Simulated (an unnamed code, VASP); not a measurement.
# Ga27SiAs26: VASP beside the unnamed code, part 2 of 2

One calculation is typed for both programs; each brings its own data sets and cutoff. How far apart do they land?  The structure shown is the end of the VASP relaxation below.

VASP 6.6.1 and the unnamed code.

So far: Starting point; VASP: relaxation, PBEsol.

## (3) the unnamed code: single point, PBEsol

Level of this step: the unnamed code beside VASP: Kohn-Sham DFT, plane waves, PBEsol (unnamed code).

The unnamed code runs on its default PAW (the set named soft_2) files.

The same cell, functional, mesh and smearing now go to the unnamed code, which takes its cutoff from its data sets.

The input, input.yaml:

```yaml
crystal:
  lattice:
    - [0.0, 8.52356621, 8.52356621]
    - [8.52356621, 0.0, 8.52356621]
    - [8.52356621, 8.52356621, 0.0]
  atoms:
    - { symbol: Si, position: [0.25119187, 0.25047209, 0.24984968], spin: 0.6 }
    - { symbol: As, position: [0.25039771, 0.25042776, 0.58309367] }
    - { symbol: As, position: [0.25099063, 0.25099493, 0.91705775] }
    - { symbol: As, position: [0.25059669, 0.58242337, 0.25067561] }
    - { symbol: As, position: [0.25024956, 0.58322907, 0.5832782] }
    - { symbol: As, position: [0.25053525, 0.58277519, 0.91630674] }
    - { symbol: As, position: [0.25068449, 0.91680412, 0.25062505] }
    - { symbol: As, position: [0.25062058, 0.91669793, 0.58198112] }
    - { symbol: As, position: [0.25012375, 0.91674864, 0.91670725] }
    - { symbol: As, position: [0.58255919, 0.25057002, 0.25066023] }
    - { symbol: As, position: [0.58326641, 0.25025743, 0.58326645] }
    - { symbol: As, position: [0.58298947, 0.25050053, 0.91615489] }
    - { symbol: As, position: [0.58326952, 0.58324062, 0.25025229] }
    - { symbol: As, position: [0.58329929, 0.58323371, 0.58321725] }
    - { symbol: As, position: [0.58320236, 0.58319701, 0.91681853] }
    - { symbol: As, position: [0.58221488, 0.91649563, 0.25066386] }
    - { symbol: As, position: [0.58320496, 0.91680518, 0.58317443] }
    - { symbol: As, position: [0.58311038, 0.91685989, 0.91683462] }
    - { symbol: As, position: [0.91689445, 0.25072592, 0.25059487] }
    - { symbol: As, position: [0.91692439, 0.25080891, 0.58143413] }
    - { symbol: As, position: [0.91676566, 0.25012799, 0.91664863] }
    - { symbol: As, position: [0.9166085, 0.58218377, 0.25059665] }
    - { symbol: As, position: [0.91681651, 0.58316715, 0.58317881] }
    - { symbol: As, position: [0.91686988, 0.58309171, 0.91684582] }
    - { symbol: As, position: [0.91665407, 0.91665494, 0.25012878] }
    - { symbol: As, position: [0.91685254, 0.91687175, 0.5831528] }
    - { symbol: As, position: [0.91664878, 0.91669116, 0.91652956] }
    - { symbol: Ga, position: [0.99998474, 0.99999329, 2.53e-06] }
    - { symbol: Ga, position: [0.00047459, 0.00054622, 0.33264413] }
    - { symbol: Ga, position: [0.00040962, 0.00066896, 0.66631238] }
    - { symbol: Ga, position: [0.00083389, 0.33256922, 0.00040114] }
    - { symbol: Ga, position: [0.00829432, 0.33099362, 0.33014437], spin: 0.6 }
    - { symbol: Ga, position: [0.00011282, 0.33267682, 0.666457] }
    - { symbol: Ga, position: [0.00029523, 0.66652381, 0.00046113] }
    - { symbol: Ga, position: [0.00038591, 0.66647291, 0.33268727] }
    - { symbol: Ga, position: [3.959e-05, 0.66668286, 0.66667195] }
    - { symbol: Ga, position: [0.33258811, 0.00084939, 0.00039023] }
    - { symbol: Ga, position: [0.33097623, 0.0075545, 0.33077552], spin: 0.6 }
    - { symbol: Ga, position: [0.33272631, 0.00016818, 0.66653057] }
    - { symbol: Ga, position: [0.33182617, 0.33166046, 0.00690528], spin: 0.6 }
    - { symbol: Ga, position: [0.3312842, 0.33119114, 0.33191719] }
    - { symbol: Ga, position: [0.33288919, 0.33290062, 0.66765225] }
    - { symbol: Ga, position: [0.33273143, 0.66656763, 0.0004727] }
    - { symbol: Ga, position: [0.33291212, 0.66726306, 0.33293283] }
    - { symbol: Ga, position: [0.33297704, 0.66723837, 0.66677446] }
    - { symbol: Ga, position: [0.666501, 0.00026344, 0.00051562] }
    - { symbol: Ga, position: [0.66647495, 0.00037451, 0.33268217] }
    - { symbol: Ga, position: [0.66669315, 5.47e-05, 0.66665423] }
    - { symbol: Ga, position: [0.66659356, 0.33273014, 0.00047405] }
    - { symbol: Ga, position: [0.66731784, 0.3329339, 0.33293852] }
    - { symbol: Ga, position: [0.66747127, 0.33295371, 0.66659911] }
    - { symbol: Ga, position: [0.66668501, 0.66666982, 4.784e-05] }
    - { symbol: Ga, position: [0.66705573, 0.66701545, 0.33294906] }
    - { symbol: Ga, position: [0.66666616, 0.66664666, 0.66662512] }
hamiltonian:
  xc: pbesol
  pseudopotentials: { kind: paw }
magnetization:
  spin_polarized: true
kpoints:
  mp_grid: { grid: [2, 2, 2] }
scf:
  occupations: { method: gaussian, width: 0.05 }
  n_extra_bands: 20
output:
  forces: true
  eigenvalues: true
```

Command:

```
dft run input.yaml --threads 8 --pin off --max-ram 18432MiB --backend cpu --events-out ev --progress --plain --runs-dir out
```

Numbers of over 12 decimals in the logs are rounded to 6 here.

The program printed:

```text
Warning: the band count 393 (scf.n_extra_bands) hosts the net moment |M| = 2.4000 μB (N_el = 745) but caps the reachable moment at 2·n_bands − N_el = 41.0000 μB, below the 449 bands that the automatic rule leaves for it — a moment growing past the seed, or the majority channel's smearing tail, pins there with fewer empty majority states than that count leaves; raise or omit scf.n_extra_bands unless the cap is intended
scf.n_extra_bands = 20 over 373 filled bands (N_el = 745.0): the run solves 393 bands
Engine: dft, aarch64-unknown-linux-gnu
Pseudopotentials: kind: paw
Pseudopotential: Si, paw, valence charge 4, recommended cutoff 420 eV (normal), Si.paw
Pseudopotential: As, paw, valence charge 15, recommended cutoff 420 eV (normal), As.paw
Pseudopotential: Ga, paw, valence charge 13, recommended cutoff 420 eV (normal), Ga.paw
Functional definition: PBEsol
  exchange = pbesol_x
  correlation = pbesol_c
Crystal: 54 atoms, lattice volume = 1238.494 Å³
Basis set: ecut = 420 eV, 24213 PW (Γ), exchange–correlation on 162×162×162 points (8 copies of the dense FFT grid, shifted against one another)
Bands: 393, of which v1, the nominal top of the filled ones, is band 373 counted from 1 (372 counted from 0)
Symmetry: 1 space group operations
Space group: P1 (ITA 1), of the structure as read, at distance tolerance 1.1e-4 Å
Magnetic group: BNS 1.1 (UNI 1), of the structure as read, at distance tolerance 1.1e-4 Å
k-points: 8
Non-local potential: Si, projectors of the file, l = 0: 2, l = 1: 2, l = 2: 2
Non-local potential: As, projectors of the file, l = 0: 2, l = 1: 2, l = 2: 3, l = 3: 1
Non-local potential: Ga, projectors of the file, l = 0: 2, l = 1: 2, l = 2: 3, l = 3: 1
PAW form: soft (Blöchl's): semilocal exchange-correlation on the pseudo side does not see the compensation charge
PAW frozen core: Si, regenerated for the run's functional, and the local potential with it (the file was generated under x = pbe(κ = 0.804, μ = 0.219515), c = pbe(β = 0.066725))
PAW frozen core: As, regenerated for the run's functional, and the local potential with it (the file was generated under x = pbe(κ = 0.804, μ = 0.219515), c = pbe(β = 0.066725))
PAW frozen core: Ga, regenerated for the run's functional, and the local potential with it (the file was generated under x = pbe(κ = 0.804, μ = 0.219515), c = pbe(β = 0.066725))
PAW one-centre angular grid: Si, 110 points (default); XC on 64 Gauss nodes
PAW one-centre angular grid: As, 590 points (default); XC on 64 Gauss nodes
PAW one-centre angular grid: Ga, 590 points (default); XC on 64 Gauss nodes
Initial density: superposition of atomic densities (chi_scale 0.1, normalization cell)
Starting moments: Σ|m| = 2.4 μB on 4 of 54 sites
Initial wavefunctions: pseudopotential atomic-orbital guess
Functional: x = pbesol(κ = 0.804, μ = 0.123457), c = pbesol(β = 0.046)
iter 1 solved again at ethr=2.31e-3 eV; its pass at ethr=3.10e-3 eV (dr2=1.72e1 eV) is discarded
SCF iter   1: F=—  HF=-226845.880306 eV  |F-HF|=—  |Δ(HF+E_count)|=         —  Δρ=2.25e-2 (↑2.25e-2 ↓2.25e-2)  dr2=1.72e1  dr2_m=2.18e0  M=0.234 μB ∫|m|=0.311 μB  β_m=0.30  ethr=2.31e-3  ⟨swp⟩=1.0  Hψ=33296  notcnv=0
preconditioner: auto → Resta (q_TF=auto, 2.507 Å⁻¹)  ε∞=4.7  [insulator: Δε(μ)=0.263 eV  Ē_g=12.151 eV  σ=0.050 eV  W_gap=0.73  n_scr=330 (ndim 8)  ℏωp=23.2 eV  f_vac=0.001  D(μ)=9.47/eV (n_scr^D=26)  ε∞_Penn≈4.7]
spin=Collinear: Resta preconditioning applied to the charge; magnetization (m = ρ↑ − ρ↓) channel mixes plain (no charge-response kernel on spin).
SCF iter   2: F=—  HF=-226843.536189 eV  |F-HF|=—  |Δ(HF+E_count)|=    2.34e0  Δρ=1.68e-2 (↑1.62e-2 ↓1.68e-2)  dr2=8.63e0  dr2_m=1.09e0  M=0.223 μB ∫|m|=0.271 μB  β_m=0.30  ethr=2.31e-3  ⟨swp⟩=2.3  Hψ=6746  notcnv=0
SCF iter   3: F=—  HF=-226841.699607 eV  |F-HF|=—  |Δ(HF+E_count)|=    1.84e0  Δρ=8.07e-3 (↑7.36e-3 ↓8.07e-3)  dr2=6.22e-1  dr2_m=5.42e-1  M=0.220 μB ∫|m|=0.254 μB  β_m=0.30  ethr=1.16e-3  ⟨swp⟩=3.0  Hψ=8662  notcnv=0  defer=55
SCF iter   4: F=—  HF=-226841.645394 eV  |F-HF|=—  |Δ(HF+E_count)|=   5.42e-2  Δρ=5.18e-3 (↑5.18e-3 ↓5.02e-3)  dr2=1.23e-1  dr2_m=2.71e-1  M=0.191 μB ∫|m|=0.215 μB  β_m=0.30  ethr=8.35e-5  ⟨swp⟩=2.0  Hψ=11522  notcnv=0  defer=189
SCF iter   5: F=—  HF=-226841.670802 eV  |F-HF|=—  |Δ(HF+E_count)|=   2.54e-2  Δρ=3.58e-3 (↑3.58e-3 ↓3.49e-3)  dr2=2.59e-2  dr2_m=1.36e-1  M=0.158 μB ∫|m|=0.178 μB  β_m=0.30  ethr=1.65e-5  ⟨swp⟩=2.0  Hψ=7756  notcnv=0  defer=189
SCF iter   6: F=—  HF=-226841.685323 eV  |F-HF|=—  |Δ(HF+E_count)|=   1.45e-2  Δρ=2.51e-3 (↑2.45e-3 ↓2.51e-3)  dr2=8.60e-3  dr2_m=6.81e-2  M=0.131 μB ∫|m|=0.147 μB  β_m=0.30  ethr=3.47e-6  ⟨swp⟩=2.0  Hψ=9979  notcnv=0  defer=189
SCF iter   7: F=—  HF=-226841.694613 eV  |F-HF|=—  |Δ(HF+E_count)|=   9.29e-3  Δρ=1.74e-3 (↑1.74e-3 ↓1.74e-3)  dr2=8.35e-4  dr2_m=3.42e-2  M=0.110 μB ∫|m|=0.124 μB  β_m=0.30  ethr=1.15e-6  ⟨swp⟩=3.0  Hψ=12059  notcnv=0  defer=189
Mixer restart at iter 7: flushing history
spin-set hold released at iteration 7 (site moments contracting): the magnetisation degrees of freedom join the quasi-Newton model from the next iteration; the mixer history was flushed
SCF iter   8: F=—  HF=-226841.697108 eV  |F-HF|=—  |Δ(HF+E_count)|=   2.49e-3  Δρ=1.24e-3 (↑1.24e-3 ↓1.23e-3)  dr2=4.55e-4  dr2_m=1.72e-2  M=0.091 μB ∫|m|=0.102 μB  β_m=0.65  ethr=1.12e-7  ⟨swp⟩=3.0  Hψ=12000  notcnv=0  defer=189
SCF iter   9: F=—  HF=-226841.700560 eV  |F-HF|=—  |Δ(HF+E_count)|=   3.45e-3  Δρ=6.08e-5 (↑6.08e-5 ↓5.85e-5)  dr2=4.09e-5  dr2_m=3.39e-5  M=0.025 μB ∫|m|=0.032 μB  β_m=0.61  ethr=6.10e-8  ⟨swp⟩=2.9  Hψ=11096  notcnv=0  defer=189
SCF iter  10: F=—  HF=-226841.700919 eV  |F-HF|=—  |Δ(HF+E_count)|=   3.59e-4  Δρ=4.19e-5 (↑4.10e-5 ↓4.19e-5)  dr2=1.27e-5  dr2_m=1.60e-5  M=0.018 μB ∫|m|=0.023 μB  β_m=0.76  ethr=5.50e-9  ⟨swp⟩=2.0  Hψ=12186  notcnv=0  defer=189
SCF iter  11: F=—  HF=-226841.700966 eV  |F-HF|=—  |Δ(HF+E_count)|=   4.75e-5  Δρ=1.99e-5 (↑1.84e-5 ↓1.99e-5)  dr2=3.75e-6  dr2_m=3.58e-6  M=0.009 μB ∫|m|=0.011 μB  β_m=0.88  ethr=1.70e-9  ⟨swp⟩=3.0  Hψ=11024  notcnv=0  defer=189
SCF iter  12: F=—  HF=-226841.700979 eV  |F-HF|=—  |Δ(HF+E_count)|=   1.31e-5  Δρ=5.55e-6 (↑5.55e-6 ↓5.27e-6)  dr2=4.60e-7  dr2_m=1.98e-7  M=0.002 μB ∫|m|=0.003 μB  β_m=0.74  ethr=5.03e-10  ⟨swp⟩=3.0  Hψ=13376  notcnv=0  defer=189
SCF iter  13: F=—  HF=-226841.700979 eV  |F-HF|=—  |Δ(HF+E_count)|=   2.76e-8  Δρ=1.39e-6 (↑1.09e-6 ↓1.39e-6)  dr2=4.99e-8  dr2_m=1.15e-8  M=0.000 μB ∫|m|=0.001 μB  β_m=0.85  ethr=1.34e-11  ⟨swp⟩=8.7  Hψ=31558  notcnv=0
SCF iter  14: F=-226841.700979 eV  HF=-226841.700979 eV  |F-HF|=3.49e-10  |Δ(HF+E_count)|=   5.35e-8  Δρ=3.79e-7 (↑3.79e-7 ↓2.98e-7)  dr2=8.21e-9  dr2_m=6.55e-10  M=0.000 μB ∫|m|=0.000 μB  ethr=6.70e-12  ⟨swp⟩=3.1  Hψ=17390  notcnv=0
SCF 1 converged in 14 iterations: F = -226841.700979 eV  dr2 = 8.21e-9
  greatest PAW one-centre occupation: 0.999 electrons in one spin orbital (limit 2), on the As atom at site 15 (counted from 0), in its partial waves of l = 2
WARN: the starting moments were not kept: the SCF closed with an absolute magnetisation of 1.0e-4 μB, where they sum to 2.4 μB in size (4 sites). That is at most 0.1 of that sum. Measured as dr2_m measures the in/out step, that magnetisation stands 9.0e-11 eV from none, at or under the dr2_threshold of 1.0e-7 eV: it is no larger than a step whose dr2_m would equal this threshold. The system may hold no moment; this S [...]
SCF converged after 14 iterations
Magnetization: 0.0000 μB (372.5000 up, 372.5000 down)
Absolute magnetization: 0.0001 μB (∫|ρ↑−ρ↓|, with the PAW one-centre terms)
Spin contamination: 0.0000 ħ² per cell (⟨S²⟩ above its minimum at these occupations)
Per-site moments (μB) at R_I (Å): [(-5.652206847392548e-6, 0.986075), (1.658721542477895e-6, 1.013054), (2.312860323632654e-6, 1.012615), (1.5695034390426566e-6, 1.012614), (1.8416583778239001e-7, 1.015826), (2.0943670945130115e-6, 1.013090), (2.259958172930036e-6, 1.013141), (2.099334476520163e-6, 1.012804), (9.442347018157229e-7, 1.015538), (1.645315561177596e-6, 1.012565), (2.0657988922205102e-7, 1.015796), (2.191 [...]
Free energy (F): -226841.700979 eV
Harris-Foulkes:  -226841.700979 eV  (|F-HF|=3.49e-10)
Internal energy: -226841.686424 eV  (E = F + TS)
E sigma→0 (E₀):  -226841.693702 eV
Entropy (-TS):   -0.014555 eV (-0.270 meV/atom)
Fermi energy:    7.594185 eV
--- Per-component energies (eV) ---
  E_band       = -8456.314511
  E_kinetic    = 5848.581357
  E_local      = -105443.916413  (includes V_loc(G=0)·N_el)
  E_nonlocal   = -5848.752322
  E_hartree    = 52883.254476
  E_xc         = -3944.451552
  E_vxc        = -3668.923481  (∫ρ·V_xc dr)
  E_paw        = -99760.021472  (= ΣΔE_a)
  E_vpaw       = -5109.803972  (= ΣTr[D̂ρ^β])
  E_aug_tail   = -0.002932  (compensation charges beyond the density's cutoff)
  E_ewald      = -70624.836673
  E_core_change = 48.459108  (= ΣΔE_core)
  E_smearing   = -0.014555  (= −TS)
  E_closure    = -0.000000  (closes the sum)
  Σ components = -226841.700979   (vs F -226841.700979, Δ=0.00e0)
--- Forces (eV/Å), atoms counted from 1 ---
  atom   1  Si    -0.00512978    -0.01278991    -0.01813292
  atom   2  As    -0.00929222    -0.00840138     0.01878050
  atom   3  As    -0.00627046    -0.00538976     0.00225698
  atom   4  As    -0.00269769     0.01327843    -0.00428856
  atom   5  As    -0.00035111    -0.00272743     0.00042275
  atom   6  As    -0.01409652     0.00792409    -0.00262150
  atom   7  As     0.00009179     0.00718950     0.00004267
  atom   8  As    -0.00696908    -0.00118915     0.00266291
  atom   9  As     0.00264118     0.00061313     0.00084518
  atom  10  As     0.01498647    -0.00473242    -0.00663839
  atom  11  As    -0.00161967    -0.00160777    -0.00155497
  atom  12  As     0.00926110    -0.01564885    -0.00485668
  atom  13  As     0.00060092    -0.00236582    -0.00031816
  atom  14  As     0.00159915    -0.00150202     0.00068779
  atom  15  As     0.00070045     0.00052852    -0.00732477
  atom  16  As     0.00175384    -0.00219220    -0.00756621
  atom  17  As     0.00126916    -0.00817661     0.00052025
  atom  18  As     0.00759904     0.00157327     0.00132909
  atom  19  As     0.00687781    -0.00038724     0.00068501
  atom  20  As     0.00248198    -0.00223573    -0.00113660
  atom  21  As     0.00007237     0.00280633     0.00157595
  atom  22  As    -0.00169796     0.00038749    -0.00703478
  atom  23  As    -0.00728174     0.00116850     0.00166792
  atom  24  As     0.00143576     0.00673798     0.00185166
[...]
atom  47  Ga     0.00189721    -0.01265400     0.00150819
  atom  48  Ga    -0.00308421     0.00252962    -0.00384868
  atom  49  Ga    -0.00199693     0.00105456    -0.01329009
  atom  50  Ga    -0.01291954     0.00514707     0.00440766
  atom  51  Ga     0.00458776     0.01609255    -0.00309566
  atom  52  Ga    -0.00342929    -0.00376248     0.00252501
  atom  53  Ga    -0.00176873     0.00273031     0.01604626
  atom  54  Ga     0.00415070     0.00402064     0.00401284
  max |Σ_I F_I| component: 3.20e-8 eV/Å
--- Band table (eV; the first three rows and the last of 16) ---
  k-point 0 ↑: bands = [... 369 lower, 7.1420, 7.8501, 7.8506, 7.8512, 8.1597, 8.8577, 8.8582, 8.8589, ... 16 higher]
  k-point 1 ↑: bands = [... 369 lower, 7.3836, 7.3845, 7.5532, 7.5539, 8.6808, 9.2855, 9.3482, 9.5342, ... 16 higher]
  k-point 2 ↑: bands = [... 369 lower, 7.3837, 7.3845, 7.5535, 7.5538, 8.6809, 9.2855, 9.3482, 9.5341, ... 16 higher]
  k-point 7 ↓: bands = [... 369 lower, 7.3842, 7.3846, 7.5531, 7.5538, 8.6814, 9.2864, 9.3481, 9.5338, ... 16 higher]
```

Run time: 5.7 min. Hardware: 8 threads of Arm Neoverse N1, shared host; peak memory 15 GiB.

## (4) Comparison

Known differences besides the PAW data sets themselves: the data sets hold 745 valence electrons in the unnamed code (default PAW (the set named soft_2) files) and 215 in VASP; the cutoff is 420 eV in the unnamed code and 300 eV in VASP (PREC = Normal, projectors in real space); the unnamed code makes its cores anew for this functional, VASP keeps those of its PBE data sets; VASP leaves aspherical gradient terms in its spheres out (LASPH is not set), the unnamed code keeps them. Total energies have different zeros and are not compared.

At this near-relaxed geometry the largest component of a force difference is 20 meV/Å.

## (5) Outcome

```
r.m.s. force difference (single point, PBEsol) : 5.0 meV/Å
```

The r.m.s. force difference is 5.0 meV/Å (single point, PBEsol), within the 12 meV/Å picked in this series as the mark of a large difference. Differences of this kind measure data sets and numerical settings, not the functional's error against experiment.

[Lines on the potential files, build, host, timing and source positions are cut from VASP's logs without a mark.]

[Logs are printed without paths, hosts, clocks, repeated set-up lines and the standing remarks that a program may print on its own settings, such as how far it seeks lower states.]

[Hosts, paths, dates, database ids (printed as entryN), source tags and the programs' standing remarks are cut or masked in the printed files.]
